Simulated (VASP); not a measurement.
# TaRu (P4/mmm) in VASP: a series of runs

TaRu is run at these levels: PBEsol; tasks: single point.

All numbers are computed with VASP 6.6.1; they aren't measurements. Logs are shortened: lines on timing, memory, paths and dates and some standing lists are left out, and cuts for length are marked.

**1. The cell of the first run**

The structure is tetragonal, space group P4/mmm (No. 123). The conventional cell has a = 3.068 Å, b = 3.068 Å, c = 3.437 Å, α = 90.00°, β = 90.00°, γ = 90.00°. Ta (site symmetry 4/mmm) has 8 Ru at 2.77 Å and 6 Ta at 3.07 to 3.44 Å within 3.6 Å. Within 3.6 Å of Ru (site symmetry 4/mmm) lie 8 Ta at 2.77 Å and 6 Ru at 3.07 to 3.44 Å.

**2. Single point, PBEsol (16.18 Å³/atom)**

The input, INCAR:

```
SYSTEM = TaRu
PREC = Accurate
ENCUT = 520
EDIFF = 1E-6
ISMEAR = 0
SIGMA = 0.15
LREAL = .False.
LASPH = .True.
NELM = 100
ALGO = Fast
ISIF = 2
LWAVE = .False.
LCHARG = .False.
GGA = PS
NBANDS = 20
```

The input, KPOINTS:

```
regular mesh
0
Gamma
  16 16 14
  0 0 0
```

The input, POSCAR:

```
TaRu
1.0
    3.0681760071      0.0000000000      0.0000000000
    0.0000000000      3.0681760071      0.0000000000
    0.0000000000      0.0000000000      3.4373292346
Ta Ru
1 1
Direct
    0.5000000000      0.5000000000      0.5000000000
    0.0000000000      0.0000000000      0.0000000000
```

Potentials or basis: VASP PAW PBE potentials, release 64 (Ta_pv, Ru_pv).

Started as:

```console
$ cat potpaw_PBE.64/Ta_pv/POTCAR potpaw_PBE.64/Ru_pv/POTCAR > POTCAR
$ mpirun -np 1 vasp_std > vasp.out
```

OUTCAR:

```text
SYSTEM = TaRu
   PREC = Accurate
   ENCUT = 520
   EDIFF = 1E-6
   ISMEAR = 0
   LREAL = .False.
   LASPH = .True.
   NELM = 100
   ISIF = 2
   GGA = PS

 ion  position               nearest neighbor table
   1  0.500  0.500  0.500-   2 2.77   2 2.77   2 2.77   2 2.77   2 2.77   2 2.77   2 2.77   2 2.77

   2  0.000  0.000  0.000-   1 2.77   1 2.77   1 2.77   1 2.77   1 2.77   1 2.77   1 2.77   1 2.77

  LATTYP: Found a simple tetragonal cell.
 ALAT       =     3.0681760071
 C/A-ratio  =     1.1203168354

  Lattice vectors:

 A1 = (   3.0681760071,   0.0000000000,   0.0000000000)
 A2 = (   0.0000000000,   3.0681760071,   0.0000000000)
 A3 = (   0.0000000000,   0.0000000000,   3.4373292346)

Analysis of symmetry for initial positions (statically):
=====================================================================
 Subroutine PRICEL returns:
 Original cell was already a primitive cell.

 Routine SETGRP: Setting up the symmetry group for a
 simple tetragonal supercell.

 Subroutine GETGRP returns: Found 16 space group operations
 (whereof 16 operations were pure point group operations)
 out of a pool of 16 trial point group operations.

The static configuration has the point symmetry D_4h.

Analysis of symmetry for dynamics (positions and initial velocities):
=====================================================================
 Subroutine PRICEL returns:
 Original cell was already a primitive cell.

 Routine SETGRP: Setting up the symmetry group for a
 simple tetragonal supercell.

 Subroutine GETGRP returns: Found 16 space group operations
 (whereof 16 operations were pure point group operations)
 out of a pool of 16 trial point group operations.

The dynamic configuration has the point symmetry D_4h.

 Subroutine INISYM returns: Found 16 space group operations
 (whereof 16 operations are pure point group operations),
 and found     1 'primitive' translations

----------------------------------------------------------------------------------------

                                     Primitive cell

  volume of cell :      32.3580

  direct lattice vectors                    reciprocal lattice vectors
     3.068176007  0.000000000  0.000000000     0.325926543  0.000000000  0.000000000
     0.000000000  3.068176007  0.000000000     0.000000000  0.325926543  0.000000000
     0.000000000  0.000000000  3.437329235     0.000000000  0.000000000  0.290923543

  length of vectors
     3.068176007  3.068176007  3.437329235     0.325926543  0.325926543  0.290923543

[... 79 lines left out ...]
   NELM   =    100;   NELMIN=  2; NELMDL= -5     # of ELM steps
   EDIFF  = 0.1E-05   stopping-criterion for ELM
   LREAL  =      F    real-space projection
   EDIFFG = 0.1E-04   stopping-criterion for IOM
   NSW    =      0    number of steps for IOM
   IBRION =     -1    ionic relax: 0-MD 1-quasi-New 2-CG
   NFREE  =      0    steps in history (QN), initial steepest desc. (CG)
   ISIF   =      2    stress and relaxation
   ISYM   =      2    0-nonsym 1-usesym 2-fastsym
   POTIM  = 0.5000    time-step for ionic-motion
   TEBEG  =    0.0;   TEEND  =   0.0 temperature during run
   PSTRESS=    0.0 pullay stress
   NELECT =      25.0000    total number of electrons
   NUPDOWN=      -1.0000    fix difference up-down
   EMIN   =  10.00;   EMAX   =-10.00  energy-range for DOS
   EFERMI =   0.00;   METHOD = LEGACY
   ISMEAR =     0;   SIGMA  =   0.15  broadening in eV -4-tet -1-fermi 0-gaus
   EFERMI_NEDOS =   21; number of points for ismear=-14 and -15
   IALGO  =     68    algorithm
   IMIX   =      4    mixing-type and parameters
     AMIX     =   0.40;   BMIX     =  1.00
     AMIX_MAG =   1.60;   BMIX_MAG =  1.00
  volume/ion in A,a.u.               =      16.18       109.18
  Fermi-wavevector in a.u.,A,eV,Ry     =   1.502199  2.838745 30.702952  2.256603
  Thomas-Fermi vector in A             =   2.613471
   LORBIT       =      0    0 simple, 1 ext, 2 COOP (PROOUT), +10 PAW based schemes
   GGA     = PS    functional components
   LHFCALC =     F    Hartree Fock is set to
   AEXX    =    0.0000 exact exchange contribution
   IVDW    =     0    specifies the selected vdW correction
   LEPSILON=     F    determine dielectric tensor
   LRPA    =     F    only Hartree local field effects (RPA)
 non-spin polarized calculation
 RMM-DIIS sequential band-by-band and
 Gauss-broadening in eV      SIGMA  =   0.15
  energy-cutoff  :      520.00
  volume of cell :       32.36
 maximum number of plane-waves:       888
 NGX is ok and might be reduce to    24
   NGX = 11   NGY = 11   NGZ = 13

 number of electron      25.0000006 magnetization

 Free energy of the ion-electron system (eV)
  ---------------------------------------------------
  ext. energy  EPLUGINS =         0.00000000
  ---------------------------------------------------
  free energy    TOTEN  =       -23.26294596 eV

  energy without entropy =      -23.24078281  energy(sigma->0) =      -23.25186439

 E-fermi :   8.8670     XC(G=0): -13.2681

 val. band max:        8.8668654845   @ k =   0.4375   0.0000   0.2857
 cond. band min:       8.8786102972   @ k =   0.3125   0.0000   0.2143
 fundamental gap:      0.0117448128
 Fermi energy:         8.8670387690

 k-point     1 :       0.0000    0.0000    0.0000
  band No.  band energies     occupation
      1     -33.9766      2.00000
      2     -33.9350      2.00000
      3     -33.9350      2.00000
      4     -25.9770      2.00000
      5     -25.8401      2.00000
      6     -25.8401      2.00000
[... 541 lines left out ...]
     19      19.4107      0.00000
     20      22.3395      0.00000

 [... further k-points ...]

------------------------ aborting loop because EDIFF is reached ----------------------------------------

  FORCE on cell =-STRESS in cart. coord.  units (eV):
  Direction    XX          YY          ZZ          XY          YZ          ZX
  --------------------------------------------------------------------------------------
  -------------------------------------------------------------------------------------
  Total       -2.1959169     -2.1959169     -2.1460704      0.0000000      0.0000000      0.0000000
  in kB     -108.7288568   -108.7288568   -106.2607476      0.0000000      0.0000000      0.0000000
  external PRESSURE =    -107.9061537 kB  Pullay stress =       0.0000000 kB

 VOLUME and BASIS-vectors are now :
 -----------------------------------------------------------------------------
  energy-cutoff  :      520.00
  volume of cell :       32.36
      direct lattice vectors                 reciprocal lattice vectors
     3.068176007  0.000000000  0.000000000     0.325926543  0.000000000  0.000000000
     0.000000000  3.068176007  0.000000000     0.000000000  0.325926543  0.000000000
     0.000000000  0.000000000  3.437329235     0.000000000  0.000000000  0.290923543

 POSITION                                       TOTAL-FORCE (eV/Angst)
 -----------------------------------------------------------------------------------
      1.53409      1.53409      1.71866         0.000000      0.000000      0.000000
      0.00000      0.00000      0.00000         0.000000      0.000000      0.000000
 -----------------------------------------------------------------------------------
    total drift:                                0.000000      0.000000     -0.000000

  FREE ENERGIE OF THE ION-ELECTRON SYSTEM (eV)
  ---------------------------------------------------
  free  energy   TOTEN  =       -23.2629459624 eV

  energy  without entropy=      -23.2407828135  energy(sigma->0) =      -23.25186439
```

It took 66 s on 1 thread of Intel Xeon 6975P-C (Granite Rapids), shared host; peak memory 0.33 GiB.

Results:

```
Free energy            : -23.2629 eV
Pressure               : -10.8 GPa
Band gap on the k mesh : zero (an odd number of electrons rules out a gap without spin polarisation)
```

Stress tensor (GPa, compression positive):
```
-10.87   0.00   0.00
  0.00 -10.87   0.00
  0.00   0.00 -10.63
```

Caveat: the cell stands under tension; the PAW data sets were made with another functional, which shifts forces and pressure a little; spin-orbit coupling is left out, which moves the levels of the heavy elements.

**3. Single point, PBEsol (16.88 Å³/atom)**

This run uses another cell than the first one, of 16.88 Å³/atom.

The input, INCAR:

```
PREC = Accurate
ENCUT = 520
EDIFF = 1E-6
ISMEAR = 0
SIGMA = 0.15
LREAL = False
LASPH = True
NELM = 60
ALGO = Fast
ISIF = 2
LWAVE = False
LCHARG = False
GGA = PS
NBANDS = 20
```

The input, KPOINTS:

```
Automatic mesh
0
Gamma
  16 16 14
```

The input, POSCAR:

```
TaRu
1.0
    3.1115561198      0.0000000000      0.0000000000
    0.0000000000      3.1115561198      0.0000000000
    0.0000000000      0.0000000000      3.4859287051
Ta Ru
1 1
Direct
    0.5000000000      0.5000000000      0.5000000000
    0.0000000000      0.0000000000      0.0000000000
```

Potentials or basis: VASP PAW PBE potentials, release 64 (Ta_pv, Ru_pv).

Started as:

```console
$ cat potpaw_PBE.64/Ta_pv/POTCAR potpaw_PBE.64/Ru_pv/POTCAR > POTCAR
$ mpirun -np 1 vasp_std > vasp.out
```

OUTCAR:

```text
PREC = Accurate
   ENCUT = 520
   EDIFF = 1E-6
   ISMEAR = 0
   LREAL = False
   LASPH = True
   NELM = 60
   ISIF = 2
   GGA = PS

 ion  position               nearest neighbor table
   1  0.500  0.500  0.500-   2 2.81   2 2.81   2 2.81   2 2.81   2 2.81   2 2.81   2 2.81   2 2.81

   2  0.000  0.000  0.000-   1 2.81   1 2.81   1 2.81   1 2.81   1 2.81   1 2.81   1 2.81   1 2.81

  LATTYP: Found a simple tetragonal cell.
 ALAT       =     3.1115561198
 C/A-ratio  =     1.1203168353

[... 743 lines left out ...]
------------------------ aborting loop because EDIFF is reached ----------------------------------------

  FORCE on cell =-STRESS in cart. coord.  units (eV):
  Direction    XX          YY          ZZ          XY          YZ          ZX
  --------------------------------------------------------------------------------------
  -------------------------------------------------------------------------------------
  Total       -4.1404795     -4.1404795     -4.0372329      0.0000000      0.0000000     -0.0000000
  in kB     -196.5565138   -196.5565138   -191.6552015      0.0000000      0.0000000     -0.0000000
  external PRESSURE =    -194.9227430 kB  Pullay stress =       0.0000000 kB

 VOLUME and BASIS-vectors are now :
 -----------------------------------------------------------------------------
  energy-cutoff  :      520.00
  volume of cell :       33.75
      direct lattice vectors                 reciprocal lattice vectors
     3.111556120  0.000000000  0.000000000     0.321382601  0.000000000  0.000000000
     0.000000000  3.111556120  0.000000000     0.000000000  0.321382601  0.000000000
     0.000000000  0.000000000  3.485928705     0.000000000  0.000000000  0.286867600

 POSITION                                       TOTAL-FORCE (eV/Angst)
 -----------------------------------------------------------------------------------
      1.55578      1.55578      1.74296         0.000000      0.000000      0.000000
      0.00000      0.00000      0.00000         0.000000      0.000000      0.000000
 -----------------------------------------------------------------------------------
    total drift:                                0.000000      0.000000     -0.000000

  FREE ENERGIE OF THE ION-ELECTRON SYSTEM (eV)
  ---------------------------------------------------
  free  energy   TOTEN  =       -23.1308256343 eV

  energy  without entropy=      -23.1077133789  energy(sigma->0) =      -23.11926951
```

OSZICAR:

```text
N       E                     dE             d eps       ncg     rms          rms(c)
DAV:   1     0.226497979732E+03    0.22650E+03   -0.14168E+04 14400   0.127E+03
DAV:   2    -0.189539613518E+02   -0.24545E+03   -0.24018E+03 15788   0.393E+02
DAV:   3    -0.245163834132E+02   -0.55624E+01   -0.55036E+01 17076   0.605E+01
DAV:   4    -0.245601466168E+02   -0.43763E-01   -0.43717E-01 16912   0.541E+00
DAV:   5    -0.245610125517E+02   -0.86593E-03   -0.86557E-03 17900   0.646E-01    0.163E+01
RMM:   6    -0.233887304719E+02    0.11723E+01   -0.16458E+00 14950   0.998E+00    0.637E+00
RMM:   7    -0.233015819319E+02    0.87149E-01   -0.79734E-01 15696   0.512E+00    0.341E+00
RMM:   8    -0.231349392381E+02    0.16664E+00   -0.24394E-01 15427   0.343E+00    0.657E-01
RMM:   9    -0.231309948496E+02    0.39444E-02   -0.13706E-02 17012   0.892E-01    0.246E-01
RMM:  10    -0.231307904294E+02    0.20442E-03   -0.23643E-03 17896   0.318E-01    0.817E-02
RMM:  11    -0.231308191404E+02   -0.28711E-04   -0.35043E-04 19316   0.133E-01    0.363E-02
RMM:  12    -0.231308251195E+02   -0.59791E-05   -0.93412E-05 19811   0.586E-02    0.146E-02
RMM:  13    -0.231308250329E+02    0.86607E-07   -0.15721E-05 19445   0.289E-02    0.290E-03
RMM:  14    -0.231308256343E+02   -0.60136E-06   -0.33501E-06 13878   0.145E-02
   1 F= -.23130826E+02 E0= -.23119270E+02  d E =-.231123E-01
```

stdout:

```text
POSCAR found type information on POSCAR TaRu
 POSCAR found :  2 types and       2 ions
 scaLAPACK will be used
 -----------------------------------------------------------------------------
|                                                                             |
|                                                                             |
|     You enforced a specific xc type in the INCAR file but a different       |
|     I HOPE YOU KNOW WHAT YOU ARE DOING!                                     |
|                                                                             |
 -----------------------------------------------------------------------------

 LDA part: xc-table for (Slater+PW92), standard interpolation
 POSCAR, INCAR and KPOINTS ok, starting setup
 FFT: planning ... GRIDC
 FFT: planning ... GRID_SOFT
 FFT: planning ... GRID
 WAVECAR not read
 entering main loop
```

Run time: 77 s. Hardware: 1 thread of Intel Xeon 6975P-C (Granite Rapids), shared host; peak memory 0.34 GiB.

Results:

* Free energy: -23.1308 eV
* Pressure: -19.5 GPa
* Band gap on the k mesh: zero (an odd number of electrons rules out a gap without spin polarisation)

Caveat: the cell stands under tension; the PAW data sets were made with another functional, which shifts forces and pressure a little; spin-orbit coupling is left out, which moves the levels of the heavy elements.

[end of part 1 of 2]
